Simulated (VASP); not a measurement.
# Zr7P16 (a cell with a defect) in VASP: further runs

The runs below take Zr7P16 (a cell with a defect) through single point, with PBE.

Everything below comes from runs of VASP 6.6.1. Logs are shortened: lines on timing, memory, paths and dates and some standing lists are left out, and cuts for length are marked.

## (1) The structure

The cell holds a defect, 23 atoms: a = 6.534 Å, b = 7.065 Å, c = 8.796 Å, α = 90.00°, β = 90.00°, γ = 90.00°.

## (2) Single point, PBE

Contents of INCAR:

```
SYSTEM = Zr7P16
PREC = Accurate
ENCUT = 520
EDIFF = 1E-6
ISMEAR = -1
SIGMA = 0.1
LREAL = Auto
LASPH = .TRUE.
NELM = 60
ALGO = Fast
ISIF = 2
LWAVE = .FALSE.
LCHARG = .FALSE.
GGA = PE
NBANDS = 99
```

Contents of KPOINTS:

```
regular mesh
0
G
  2 2 2
  0 0 0
```

Contents of POSCAR:

```
Zr7P16
1.0
    6.5338370000      0.0000000000      0.0000000000
    0.0000000000      7.0649820000      0.0000000000
    0.0000000000      0.0000000000      8.7958210000
Zr P
7 16
Direct
    0.2726352065      0.1223240201      0.1680069433
    0.2263253583      0.3779849687      0.6609033995
    0.7198041518      0.3783086779      0.8413606871
    0.2879612699      0.6206665495      0.1520169635
    0.2192659535      0.8806837724      0.6623999056
    0.7751223362      0.6198600364      0.3418793993
    0.7166449056      0.8800803739      0.8356815128
    0.8900927587      0.1399806822      0.6471641476
    0.6077589631      0.3642667455      0.1477287908
    0.3962976120      0.1310282178      0.8589438098
    0.1133447314      0.3844200877      0.3536264551
    0.8658099368      0.1267751284      0.0618279976
    0.6407097392      0.3406472939      0.5358343468
    0.4076671946      0.1241926731      0.4581236931
    0.1072360697      0.3705557919      0.9603687933
    0.9033045973      0.6277421514      0.6465906935
    0.6098995123      0.8783032993      0.1453774469
    0.3994127800      0.6297834871      0.8491786042
    0.1191899951      0.8527567374      0.3582675227
    0.8834756667      0.6301704661      0.0436111649
    0.6068276573      0.8784904194      0.5357672695
    0.3681879422      0.6331693414      0.4527400001
    0.1046561155      0.8748599784      0.9604854396
```

Potentials or basis: VASP PAW PBE potentials, release 64 (Zr_sv, P).

Run with:

```console
cat potpaw_PBE.64/Zr_sv/POTCAR potpaw_PBE.64/P/POTCAR > POTCAR
mpirun -np 1 vasp_std > vasp.out
```

OUTCAR:

```text
SYSTEM = Zr7P16
   PREC = Accurate
   ENCUT = 520
   EDIFF = 1E-6
   ISMEAR = -1
   LREAL = Auto
   LASPH = .TRUE.
   NELM = 60
   ISIF = 2
   GGA = PE

 ion  position               nearest neighbor table
   1  0.273  0.122  0.168-  11 2.68  14 2.70  19 2.73  15 2.75  23 2.76   9 2.78  17 2.80  12 2.82
                            10 2.84   4 3.53   4 3.55
   2  0.226  0.378  0.661-  18 2.68  10 2.70  22 2.73  15 2.75  16 2.75   8 2.77  14 2.79  11 2.80
                            13 2.93   5 3.51   5 3.55   3 3.59   3 3.67
   3  0.720  0.378  0.841-   8 2.64  20 2.73  16 2.73  15 2.74  18 2.75  10 2.75  13 2.75   9 2.79
                            12 2.80   7 3.52   7 3.55   2 3.59   2 3.67
   4  0.288  0.621  0.152-  19 2.68  11 2.69  22 2.70  15 2.71  23 2.74  18 2.76   9 2.77  17 2.78
                            20 2.81   1 3.53   1 3.55   6 3.59   6 3.74
   5  0.219  0.881  0.662-  18 2.69  22 2.72  23 2.73  10 2.73  16 2.73  19 2.76  21 2.77  14 2.78
                             8 2.83   2 3.51   2 3.55   7 3.59   7 3.62
   6  0.775  0.620  0.342-   9 2.72  20 2.72  21 2.73  17 2.74  13 2.75  11 2.77  19 2.79  16 2.81
                            22 2.83   4 3.59   4 3.74
   7  0.717  0.880  0.836-   8 2.72  16 2.73  18 2.73  21 2.73  10 2.75  23 2.76  20 2.77  17 2.81
                            12 2.82   3 3.52   3 3.55   5 3.59   5 3.62
   8  0.890  0.140  0.647-  13 2.37   3 2.64   7 2.72   2 2.77  21 2.79   5 2.83
   9  0.608  0.364  0.148-  12 2.50   6 2.72  20 2.76   4 2.77   1 2.78   3 2.79
  10  0.396  0.131  0.859-  15 2.69   2 2.70   5 2.73   3 2.75   7 2.75  23 2.78   1 2.84
[... 12 lines left out ...]
  21  0.607  0.878  0.536-  14 2.27  22 2.44   6 2.73   7 2.73   5 2.77   8 2.79  16 2.80
  22  0.368  0.633  0.453-  19 2.40  21 2.44  11 2.57   4 2.70   5 2.72   2 2.73  13 2.82   6 2.83

  23  0.105  0.875  0.960-  20 2.37  12 2.53   5 2.73   4 2.74   1 2.76   7 2.76  18 2.77  10 2.78

  LATTYP: Found a simple orthorhombic cell.
 ALAT       =     6.5338370000
 B/A-ratio  =     1.0812914372
 C/A-ratio  =     1.3461953520

  Lattice vectors:

 A1 = (   6.5338370000,   0.0000000000,   0.0000000000)
 A2 = (   0.0000000000,   7.0649820000,   0.0000000000)
 A3 = (   0.0000000000,   0.0000000000,   8.7958210000)

Analysis of symmetry for initial positions (statically):
=====================================================================
 Subroutine PRICEL returns:
 Original cell was already a primitive cell.

 Routine SETGRP: Setting up the symmetry group for a
 simple orthorhombic supercell.

 Subroutine GETGRP returns: Found  1 space group operations
 (whereof  1 operations were pure point group operations)
 out of a pool of  8 trial point group operations.

The static configuration has the point symmetry C_1 .

Analysis of symmetry for dynamics (positions and initial velocities):
=====================================================================
 Subroutine PRICEL returns:
 Original cell was already a primitive cell.

 Routine SETGRP: Setting up the symmetry group for a
 simple orthorhombic supercell.

 Subroutine GETGRP returns: Found  1 space group operations
 (whereof  1 operations were pure point group operations)
 out of a pool of  8 trial point group operations.

The dynamic configuration has the point symmetry C_1 .

 Subroutine INISYM returns: Found  1 space group operations
 (whereof  1 operations are pure point group operations),
 and found     1 'primitive' translations

----------------------------------------------------------------------------------------

                                     Primitive cell

  volume of cell :     406.0278

  direct lattice vectors                    reciprocal lattice vectors
     6.533837000  0.000000000  0.000000000     0.153049426  0.000000000  0.000000000
     0.000000000  7.064982000  0.000000000     0.000000000  0.141543177  0.000000000
     0.000000000  0.000000000  8.795821000     0.000000000  0.000000000  0.113690354

  length of vectors
     6.533837000  7.064982000  8.795821000     0.153049426  0.141543177  0.113690354

  position of ions in fractional coordinates (direct lattice)
     0.272635206  0.122324020  0.168006943
     0.226325358  0.377984969  0.660903400
     0.719804152  0.378308678  0.841360687
     0.287961270  0.620666550  0.152016964
     0.219265953  0.880683772  0.662399906
     0.775122336  0.619860036  0.341879399
[... 15 lines left out ...]
     0.368187942  0.633169341  0.452740000
     0.104656115  0.874859978  0.960485440

  ion indices of the primitive-cell ions
   primitive index   ion index
                 1           1
                 2           2
                 3           3
                 4           4
                 5           5
                 6           6
[... 15 lines left out ...]
                22          22
                23          23

----------------------------------------------------------------------------------------

 KPOINTS: regular mesh

Automatic generation of k-mesh.
 Grid dimensions read from file:
 generate k-points for:    2    2    2

 Generating k-lattice:

  Cartesian coordinates                     Fractional coordinates (reciprocal lattice)
     0.076524713  0.000000000  0.000000000     0.500000000  0.000000000  0.000000000
     0.000000000  0.070771589  0.000000000     0.000000000  0.500000000  0.000000000
     0.000000000  0.000000000  0.056845177     0.000000000  0.000000000  0.500000000

  Length of vectors
     0.076524713  0.070771589  0.056845177

  Shift w.r.t. Gamma in fractional coordinates (k-lattice)
     0.000000000  0.000000000  0.000000000

 Subroutine IBZKPT returns following result:
 ===========================================

 Found      8 irreducible k-points:

 Following reciprocal coordinates:
            Coordinates               Weight
  0.000000  0.000000  0.000000      1.000000
  0.500000  0.000000  0.000000      1.000000
  0.000000  0.500000  0.000000      1.000000
  0.500000  0.500000  0.000000      1.000000
  0.000000  0.000000  0.500000      1.000000
  0.500000  0.000000  0.500000      1.000000
  0.000000  0.500000  0.500000      1.000000
  0.500000  0.500000  0.500000      1.000000
   k-points           NKPTS =      8   k-points in BZ     NKDIM =      8   number of bands    NBANDS=     99
   number of dos      NEDOS =    301   number of ions     NIONS =     23
   total plane-waves  NPLWV = 189000
   dimension x,y,z NGX =    50 NGY =   54 NGZ =   70
   dimension x,y,z NGXF=   100 NGYF=  108 NGZF=  140
   ions per type =               7  16
   NGX,Y,Z   is equivalent  to a cutoff of  12.72, 12.71, 13.23 a.u.
   NGXF,Y,Z  is equivalent  to a cutoff of  25.44, 25.41, 26.46 a.u.
 SYSTEM =  Zr7P16
   PREC   = accura    normal or accurate (medium, high low for compatibility)
   ISTART =      0    job   : 0-new  1-cont  2-samecut
   ICHARG =      2    charge: 1-file 2-atom 10-const
   ISPIN  =      1    spin polarized calculation?
   LNONCOLLINEAR =      F non collinear calculations
   LSORBIT =      F    spin-orbit coupling
   LASPH  =      T    aspherical Exc in radial PAW
   ENCUT  =  520.0 eV  38.22 Ry    6.18 a.u.  12.15 13.14 16.35*2*pi/ulx,y,z
   NELM   =     60;   NELMIN=  2; NELMDL= -5     # of ELM steps
   EDIFF  = 0.1E-05   stopping-criterion for ELM
   LREAL  =      T    real-space projection
   EDIFFG = 0.1E-04   stopping-criterion for IOM
   NSW    =      0    number of steps for IOM
   IBRION =     -1    ionic relax: 0-MD 1-quasi-New 2-CG
   NFREE  =      0    steps in history (QN), initial steepest desc. (CG)
   ISIF   =      2    stress and relaxation
   ISYM   =      2    0-nonsym 1-usesym 2-fastsym
   POTIM  = 0.5000    time-step for ionic-motion
   TEBEG  =    0.0;   TEEND  =   0.0 temperature during run
   PSTRESS=    0.0 pullay stress
   NELECT =     164.0000    total number of electrons
   NUPDOWN=      -1.0000    fix difference up-down
   EMIN   =  10.00;   EMAX   =-10.00  energy-range for DOS
   EFERMI =   0.00;   METHOD = LEGACY
   ISMEAR =    -1;   SIGMA  =   0.10  broadening in eV -4-tet -1-fermi 0-gaus
   EFERMI_NEDOS =   21; number of points for ismear=-14 and -15
   IALGO  =     68    algorithm
   IMIX   =      4    mixing-type and parameters
     AMIX     =   0.40;   BMIX     =  1.00
     AMIX_MAG =   1.60;   BMIX_MAG =  1.00
  volume/ion in A,a.u.               =      17.65       119.13
  Fermi-wavevector in a.u.,A,eV,Ry     =   1.210145  2.286843 19.925076  1.464452
  Thomas-Fermi vector in A             =   2.345701
   LORBIT       =      0    0 simple, 1 ext, 2 COOP (PROOUT), +10 PAW based schemes
   GGA     = PE    functional components
   LHFCALC =     F    Hartree Fock is set to
   AEXX    =    0.0000 exact exchange contribution
   IVDW    =     0    specifies the selected vdW correction
   LEPSILON=     F    determine dielectric tensor
   LRPA    =     F    only Hartree local field effects (RPA)
 non-spin polarized calculation
 RMM-DIIS sequential band-by-band and
  energy-cutoff  :      520.00
  volume of cell :      406.03
 maximum number of plane-waves:     10968
 NGX is ok and might be reduce to    50
   NGX = 25   NGY = 27   NGZ = 33

 number of electron     164.0000003 magnetization

 Free energy of the ion-electron system (eV)
  ---------------------------------------------------
  ext. energy  EPLUGINS =         0.00000000
  ---------------------------------------------------
  free energy    TOTEN  =      -165.00359476 eV

  energy without entropy =     -164.79754128  energy(sigma->0) =     -164.90056802

 E-fermi :   8.6992     XC(G=0): -11.0163

 val. band max:        8.6794112071   @ k =   0.0000   0.5000   0.0000
 cond. band min:       8.7200017018   @ k =   0.0000   0.0000   0.5000
 fundamental gap:      0.0405904947
 Fermi energy:         8.6992203627

 k-point     1 :       0.0000    0.0000    0.0000
  band No.  band energies     occupation
      1     -40.2859      2.00000
      2     -40.2742      2.00000
      3     -40.2322      2.00000
      4     -40.2174      2.00000
      5     -40.2156      2.00000
      6     -40.2068      2.00000
[... 765 lines left out ...]
     93      11.1163      0.00000
     94      11.1527      0.00000
 [bands above 94 left out]

------------------------ aborting loop because EDIFF is reached ----------------------------------------

  FORCE on cell =-STRESS in cart. coord.  units (eV):
  Direction    XX          YY          ZZ          XY          YZ          ZX
  --------------------------------------------------------------------------------------
  -------------------------------------------------------------------------------------
  Total      -14.1718351     -7.1923750     -0.7669847      2.3909917      1.4391715      1.0272596
  in kB      -55.9217732    -28.3809658     -3.0265061      9.4348048      5.6789415      4.0535454
  external PRESSURE =     -29.1097484 kB  Pullay stress =       0.0000000 kB

 VOLUME and BASIS-vectors are now :
 -----------------------------------------------------------------------------
  energy-cutoff  :      520.00
  volume of cell :      406.03
      direct lattice vectors                 reciprocal lattice vectors
     6.533837000  0.000000000  0.000000000     0.153049426  0.000000000  0.000000000
     0.000000000  7.064982000  0.000000000     0.000000000  0.141543177  0.000000000
     0.000000000  0.000000000  8.795821000     0.000000000  0.000000000  0.113690354

 POSITION                                       TOTAL-FORCE (eV/Angst)
 -----------------------------------------------------------------------------------
      1.78135      0.86422      1.47776        -0.002023      0.003951     -0.003439
      1.47877      2.67046      5.81319         0.003708     -0.000194     -0.000271
      4.70308      2.67274      7.40046        -0.002861     -0.000011     -0.001406
      1.88149      4.38500      1.33711         0.000581     -0.000483      0.000251
      1.43265      6.22201      5.82635         0.002017      0.000506     -0.004084
      5.06452      4.37930      3.00711         0.000897      0.002679     -0.002498
[... 15 lines left out ...]
      2.40568      4.47333      3.98222        -0.014207      0.024095     -0.004436
      0.68381      6.18087      8.44826        -0.017759     -0.013117      0.007007
 -----------------------------------------------------------------------------------
    total drift:                                0.002757     -0.012974      0.004633

  FREE ENERGIE OF THE ION-ELECTRON SYSTEM (eV)
  ---------------------------------------------------
  free  energy   TOTEN  =      -165.0035947609 eV

  energy  without entropy=     -164.7975412790  energy(sigma->0) =     -164.90056802
```

It took 9.1 min on 1 thread of AMD EPYC 9R45 (Zen 5), shared host; peak memory 0.52 GiB.

What came out:

```yaml
Free_energy: -165.0036 eV
Pressure: -2.9 GPa
Largest_force: 0.045 eV/Å
Band_gap_on_the_k_mesh: none (metal or under the smearing width)
```

Forces on the atoms (eV/Å):
```
Zr  -0.002  0.004 -0.003
Zr   0.004  0.000  0.000
Zr  -0.003  0.000 -0.001
Zr   0.001  0.000  0.000
Zr   0.002  0.001 -0.004
Zr   0.001  0.003 -0.002
Zr  -0.003 -0.001  0.002
P   -0.018  0.014 -0.010
P    0.006 -0.007 -0.003
P   -0.001  0.000  0.003
P    0.001  0.001  0.002
P    0.002  0.006 -0.003
P   -0.006 -0.035 -0.001
P    0.037 -0.001  0.025
P   -0.014  0.001  0.002
P    0.002 -0.003 -0.001
P    0.005  0.001 -0.004
P   -0.001  0.001 -0.003
P    0.016 -0.019  0.015
P    0.022  0.008 -0.004
P   -0.022  0.016 -0.010
P   -0.014  0.024 -0.004
P   -0.018 -0.013  0.007
```

Caveat: the k mesh is coarse (spacing up to 0.48 Å⁻¹), so the values aren't converged.

## (3) Single point, PBE

Contents of INCAR:

```
ALGO     = Fast           # electronic algorithm
EDIFF    = 1E-6           # SCF threshold, eV
ENCUT    = 520            # plane-wave cutoff, eV
GGA      = PE             # functional
ISIF     = 2              # what is computed and relaxed
ISMEAR   = -1             # smearing method
LASPH    = T              # aspherical terms in the spheres
LCHARG   = F              # write CHGCAR
LREAL    = Auto         
LWAVE    = F              # write WAVECAR
NBANDS   = 99             # bands
NELM     = 100            # most SCF steps
PREC     = Accurate       # precision mode
SIGMA    = 0.1            # smearing width, eV
```

Contents of KPOINTS:

```
k-points
0
Gamma
  2 2 2
```

Contents of POSCAR:

```
Zr7P16
1.0
    6.5338370000      0.0000000000      0.0000000000
    0.0000000000      7.0649820000      0.0000000000
    0.0000000000      0.0000000000      8.7958210000
Zr P
7 16
Direct
    0.2708514155      0.1242638693      0.1600994381
    0.2209827089      0.3771628859      0.6640082830
    0.7156508496      0.3779058460      0.8357907693
    0.2910302170      0.6143654718      0.1570257057
    0.2131592814      0.8784070504      0.6643710689
    0.8138040481      0.7369732860      0.3415526532
    0.7185779198      0.8791057076      0.8388141368
    0.8893317969      0.1306675657      0.6438086905
    0.6032727783      0.3559881681      0.1358843023
    0.3930950527      0.1291067691      0.8575739547
    0.1235886356      0.3789450561      0.3594663875
    0.8581392526      0.1336422372      0.0616591675
    0.6245238441      0.3646450904      0.5344508489
    0.3958655534      0.1360102545      0.4589045184
    0.0957070095      0.3694015073      0.9629840125
    0.8947563277      0.6293411646      0.6394388881
    0.5839161583      0.8838860453      0.1279393930
    0.3909199143      0.6298863890      0.8549461159
    0.1683926305      0.8664997306      0.3585593659
    0.8836877933      0.6260444825      0.0490129347
    0.5942658196      0.8878392047      0.5511118291
    0.3959847789      0.6184645623      0.4589161148
    0.1035402322      0.8626053117      0.9613710875
```

Potentials or basis: VASP PAW PBE potentials, release 64 (Zr_sv, P).

Run with:

```console
cat potpaw_PBE.64/Zr_sv/POTCAR potpaw_PBE.64/P/POTCAR > POTCAR
mpirun -np 1 vasp_std > vasp.out
```

It took 9.2 min on 1 thread of AMD EPYC 9R45 (Zen 5), shared host; peak memory 0.51 GiB.

It converged, with:

```
Free energy            : -162.8408 eV
Pressure               : -1.0 GPa
Largest force          : 2.539 eV/Å
Band gap on the k mesh : none (metal or under the smearing width)
```

Forces on the atoms (eV/Å):
```
Zr  -0.034  0.120  0.087
Zr   0.050  0.060 -0.014
Zr   0.055  0.069  0.060
Zr   0.094  0.151 -0.023
Zr   0.045  0.075 -0.040
Zr  -0.184 -2.530 -0.107
Zr  -0.047  0.121 -0.006
P   -0.052  0.128  0.207
P    0.095  0.043  0.057
P   -0.010  0.057  0.043
P   -0.169  0.395 -0.070
P    0.010  0.121 -0.020
P    0.072 -0.006 -0.033
P    0.078 -0.007  0.035
P    0.031  0.060 -0.017
P    0.045 -0.011  0.202
P    0.117  0.245  0.210
P   -0.002  0.074 -0.033
P   -0.415  0.087 -0.061
P    0.116  0.063 -0.179
P    0.140  0.445 -0.246
P   -0.082  0.168 -0.027
P    0.045  0.072 -0.025
```

Stress tensor (GPa, compression positive):
```
-1.70  0.26 -0.21
 0.26 -2.66 -0.26
-0.21 -0.26  1.46
```

Levels at points of the mesh, in eV from the Fermi level:
| k point | band 77 | band 78 | band 79 | band 80 | band 81 | band 82 | band 83 | band 84 | band 85 | band 86 |
| --- | --- | --- | --- | --- | --- | --- | --- | --- | --- | --- |
| (0.00, 0.00, 0.00) | -1.27 | -1.14 | -0.91 | -0.66 | -0.59 | -0.49 | -0.34 | 0.32 | 0.66 | 0.99 |
| (0.50, 0.00, 0.00) | -1.01 | -0.72 | -0.64 | -0.58 | -0.28 | 0.01 | 0.18 | 0.62 | 0.68 | 0.97 |
| (0.00, 0.50, 0.00) | -0.92 | -0.68 | -0.18 | -0.15 | 0.07 | 0.18 | 0.42 | 0.51 | 0.60 | 0.68 |
| (0.50, 0.50, 0.00) | -1.20 | -1.14 | -0.95 | -0.92 | -0.54 | -0.28 | -0.22 | 0.09 | 0.89 | 1.07 |
| (0.00, 0.00, 0.50) | -1.06 | -0.97 | -0.80 | -0.67 | -0.56 | -0.34 | 0.04 | 0.24 | 0.59 | 0.88 |
| (0.50, 0.00, 0.50) | -1.17 | -0.98 | -0.84 | -0.60 | -0.53 | 0.13 | 0.24 | 0.46 | 0.52 | 0.70 |
| (0.00, 0.50, 0.50) | -1.03 | -0.84 | -0.69 | -0.60 | -0.04 | 0.19 | 0.29 | 0.51 | 0.79 | 0.86 |
| (0.50, 0.50, 0.50) | -1.37 | -1.06 | -0.99 | -0.80 | -0.57 | -0.36 | -0.21 | -0.10 | 1.27 | 1.40 |

Caveat: the k mesh is coarse (spacing up to 0.48 Å⁻¹), so the values aren't converged.
